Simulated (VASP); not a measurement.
# SnTe: convergence, energy along a vibration (SMASS = -2)

SnTe, Fm-3m (no. 225), atoms displaced along the mode, 2 atoms in the cell. PBEsol, energy along a line of displacements; PAW potentials Te, Sn (PBE set). VASP 6.6.1.

Wanted: harmonic frequency within 1 %.

Space group without the displacement: Fm-3m (no. 225); Mode: optical mode at Gamma along x.

POSCAR:
```
SnTe
1.0
    0.0000000000      3.1508500000      3.1508500000
    3.1508500000      0.0000000000      3.1508500000
    3.1508500000      3.1508500000      0.0000000000
Te Sn
1 1
Direct
    0.5061183952      0.4938816048      0.4938816048
   -0.0065765919      0.0065765919      0.0065765919

    0.0096390727   0.0000000000   0.0000000000
   -0.0103609273   0.0000000000   0.0000000000
```

The series start from k mesh: 4 × 4 × 4; Cutoff (eV): 260; Step along the mode (Å): 0.02; Extrapolation between steps (IWAVPR): 11. Each series keeps the choices made before it, and each single choice may use up half of a tolerance.

## k mesh

| k mesh | Harmonic frequency (THz) | Time (s) |
|---|---|---|
| 2 × 2 × 2 | -6.095 | 21 |
| 3 × 3 × 3 | -1.747 | 22 |
| 4 × 4 × 4 | -2.961 | 26 |
| 5 × 5 × 5 | -0.9439 | 26 |
| 7 × 7 × 7 (reference) | 0.7518 | 48 |

Chosen: 7 × 7 × 7; the next looser run already misses, so convergence isn't shown beyond this value.

## Cutoff (eV)

| Cutoff (eV) | Harmonic frequency (THz) | Time (s) |
|---|---|---|
| 140 | 0.8039 | 34 |
| 170 | 0.7829 | 44 |
| 200 | 0.7694 | 64 |
| 230 | 0.7543 | 50 |
| 260 | 0.7518 | 48 |
| 300 (reference) | 0.7418 | 108 |

Chosen: 300; the next looser run already misses, so convergence isn't shown beyond this value.

## Step along the mode (Å)

| Step along the mode (Å) | Harmonic frequency (THz) | Time (s) |
|---|---|---|
| 0.08 | 0.9439 | 104 |
| 0.04 | 0.7632 | 128 |
| 0.02 | 0.7418 | 108 |
| 0.01 (reference) | 0.739 | 92 |

Chosen: 0.02, the loosest value from which every tighter one stays within half of the tolerance.

## Extrapolation between steps (IWAVPR)

| Extrapolation between steps (IWAVPR) | Harmonic frequency (THz) | Time (s) |
|---|---|---|
| 11 | 0.7418 | 108 |
| 12 | 0.7418 | 85 |
| 0 | 0.7418 | 114 |

Chosen: 11; no other choice that stays within half of the tolerance saves 30 % of the time.

## All choices together

| Input | Harmonic frequency (THz) | Time (s) |
|---|---|---|
| defaults on a coarse mesh (naive) | -1.723 | 3.1 |
| chosen settings | 0.7418 | 108 |
| reference settings throughout | 0.739 | 92 |

The chosen settings stay within the tolerance of the reference run, but the reference itself isn't shown to be converged in: k mesh, Cutoff (eV).

## The input

INCAR:
```
SYSTEM = SnTe
GGA = PS
PREC = Accurate
ENCUT = 300
EDIFF = 1E-7
ALGO = Normal
LREAL = .FALSE.
LASPH = .TRUE.
ISMEAR = 0
SIGMA = 0.03
ISYM = 0
LWAVE = .FALSE.
LCHARG = .FALSE.
IBRION = 0
SMASS = -2
POTIM = 1
NSW = 9
NELMIN = 4
IWAVPR = 11
KPAR = 2
```

KPOINTS:
```
Automatic mesh
0
Gamma
  7 7 7
  0 0 0
```

Commands:
```
cat potpaw_PBE.64/Te/POTCAR potpaw_PBE.64/Sn/POTCAR > POTCAR
mpirun -np 2 vasp_std > vasp.out
```

The chosen input took VASP 6.6.1 108 s on 2 cores (Intel Xeon Platinum 8259CL @ 2.50GHz (Skylake/Cascade Lake)), a shared host.
